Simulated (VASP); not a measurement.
# Sr2Ir (Fm-3m) in VASP: a series of runs, part 2 of 2

VASP 6.6.1. Earlier steps stand in the parts before.

**4. Single point, PBEsol**

INCAR reads:

```
PREC = Accurate
ENCUT = 500
EDIFF = 1E-6
ISMEAR = 0
SIGMA = 0.05
LREAL = False
LASPH = True
NELM = 120
ALGO = Normal
ISIF = 2
LWAVE = False
LCHARG = False
GGA = PS
NBANDS = 22
GGA_COMPAT = False
```

KPOINTS reads:

```
Automatic mesh
0
Gamma
  4 4 4
```

POSCAR reads:

```
Sr2Ir
1.0
    0.0000000000      3.6122277800      3.6122277800
    3.6122277800      0.0000000000      3.6122277800
    3.6122277800      3.6122277800      0.0000000000
Sr Ir
2 1
Direct
    0.7500000000      0.7500000000      0.7500000000
    0.2500000000      0.2500000000      0.2500000000
    0.0000000000      0.0000000000      0.0000000000
```

Potentials or basis: VASP PAW PBE potentials, release 64 (Sr_sv, Ir).

The run is started by

```console
$ cat potpaw_PBE.64/Sr_sv/POTCAR potpaw_PBE.64/Ir/POTCAR > POTCAR
$ mpirun -np 1 vasp_std > vasp.out
```

OUTCAR:

```text
PREC = Accurate
   ENCUT = 500
   EDIFF = 1E-6
   ISMEAR = 0
   LREAL = False
   LASPH = True
   NELM = 120
   ISIF = 2
   GGA = PS

 ion  position               nearest neighbor table
   1  0.750  0.750  0.750-   3 3.13   3 3.13   3 3.13   3 3.13   2 3.61   2 3.61   2 3.61   2 3.61
                             2 3.61   2 3.61
   2  0.250  0.250  0.250-   3 3.13   3 3.13   3 3.13   3 3.13   1 3.61   1 3.61   1 3.61   1 3.61
                             1 3.61   1 3.61
   3  0.000  0.000  0.000-   1 3.13   1 3.13   1 3.13   2 3.13   2 3.13   2 3.13   1 3.13   2 3.13

  LATTYP: Found a face centered cubic cell.
[... 378 lines left out ...]
  Direction    XX          YY          ZZ          XY          YZ          ZX
  --------------------------------------------------------------------------------------
  -------------------------------------------------------------------------------------
  Total       -0.8730042     -0.8730042     -0.8730042     -0.0000000     -0.0000000      0.0000000
  in kB      -14.8378690    -14.8378690    -14.8378690     -0.0000000     -0.0000000      0.0000000
  external PRESSURE =     -14.8378690 kB  Pullay stress =       0.0000000 kB

 VOLUME and BASIS-vectors are now :
 -----------------------------------------------------------------------------
  energy-cutoff  :      500.00
  volume of cell :       94.27
      direct lattice vectors                 reciprocal lattice vectors
     0.000000000  3.612227780  3.612227780    -0.138418735  0.138418735  0.138418735
     3.612227780  0.000000000  3.612227780     0.138418735 -0.138418735  0.138418735
     3.612227780  3.612227780  0.000000000     0.138418735  0.138418735 -0.138418735

 POSITION                                       TOTAL-FORCE (eV/Angst)
 -----------------------------------------------------------------------------------
      5.41834      5.41834      5.41834         0.000000      0.000000      0.000000
      1.80611      1.80611      1.80611        -0.000000     -0.000000     -0.000000
      0.00000      0.00000      0.00000         0.000000     -0.000000      0.000000
 -----------------------------------------------------------------------------------
    total drift:                               -0.000000     -0.000000      0.000000

  FREE ENERGIE OF THE ION-ELECTRON SYSTEM (eV)
  ---------------------------------------------------
  free  energy   TOTEN  =       -13.5500138250 eV

  energy  without entropy=      -13.5420838901  energy(sigma->0) =      -13.54604886
```

OSZICAR:

```text
N       E                     dE             d eps       ncg     rms          rms(c)
DAV:   1     0.178591708988E+03    0.17859E+03   -0.12989E+04   360   0.114E+03
DAV:   2     0.303005962350E+01   -0.17556E+03   -0.15909E+03   358   0.280E+02
DAV:   3    -0.125934982892E+02   -0.15624E+02   -0.15299E+02   594   0.707E+01
DAV:   4    -0.139167999332E+02   -0.13233E+01   -0.13156E+01   520   0.161E+01
DAV:   5    -0.139363655033E+02   -0.19566E-01   -0.19565E-01   518   0.165E+00    0.238E+01
DAV:   6    -0.136829325016E+02    0.25343E+00   -0.65722E-01   498   0.311E+00    0.160E+01
DAV:   7    -0.137641768010E+02   -0.81244E-01   -0.20488E+00   540   0.859E+00    0.310E+00
DAV:   8    -0.135475072612E+02    0.21667E+00   -0.90931E-01   472   0.440E+00    0.849E-01
DAV:   9    -0.135499268541E+02   -0.24196E-02   -0.27144E-02   536   0.594E-01    0.577E-01
DAV:  10    -0.135501896218E+02   -0.26277E-03   -0.21623E-03   468   0.247E-01    0.200E-01
DAV:  11    -0.135500148320E+02    0.17479E-03   -0.92752E-04   570   0.160E-01    0.536E-02
DAV:  12    -0.135500180053E+02   -0.31733E-05   -0.19938E-05   466   0.284E-02    0.139E-02
DAV:  13    -0.135500141402E+02    0.38651E-05   -0.36786E-05   430   0.254E-02    0.805E-03
DAV:  14    -0.135500138250E+02    0.31525E-06   -0.46349E-06   364   0.109E-02
   1 F= -.13550014E+02 E0= -.13546049E+02  d E =-.792993E-02
```

stdout:

```text
POSCAR found type information on POSCAR SrIr
 POSCAR found :  2 types and       3 ions
 scaLAPACK will be used
 -----------------------------------------------------------------------------
|                                                                             |
|                                                                             |
|     You enforced a specific xc type in the INCAR file but a different       |
|     I HOPE YOU KNOW WHAT YOU ARE DOING!                                     |
|                                                                             |
 -----------------------------------------------------------------------------

 LDA part: xc-table for (Slater+PW92), standard interpolation
 POSCAR, INCAR and KPOINTS ok, starting setup
 FFT: planning ... GRIDC
 FFT: planning ... GRID_SOFT
 FFT: planning ... GRID
 WAVECAR not read
 entering main loop
```

It took 28 s on 1 thread of Intel Xeon Platinum 8559C (Emerald Rapids), shared host; peak memory 0.23 GiB.

Results:

* Free energy: -13.5500 eV
* Pressure: -1.5 GPa
* Band gap on the k mesh: zero (an odd number of electrons rules out a gap without spin polarisation)

Caveat: the k points lie up to 0.38 Å⁻¹ apart, too coarse for converged energies and pressures of a metal; the PAW data sets were made with another functional, which shifts forces and pressure a little; spin-orbit coupling is left out, which moves the levels of the heavy elements.

**5. Summary**

```tsv
k mesh	gap on the mesh (eV)	pressure (GPa)
2 × 2 × 2	none	-0.3
3 × 3 × 3	none	-2.0
4 × 4 × 4	none	-1.5
```

Alike in all rows: task single point; level PBEsol; potentials or basis VASP PAW PBE potentials, release 64 (Sr_sv, Ir); no spin polarisation; cell as given; cutoff (eV) 500; smearing gaussian 0.05 eV.

Caveats: all runs use coarse meshes; the PAW data sets were made with another functional, which shifts forces and pressure a little; spin-orbit coupling is left out, which moves the levels of the heavy elements.

Absolute energies hang on the potentials; compare differences alone.
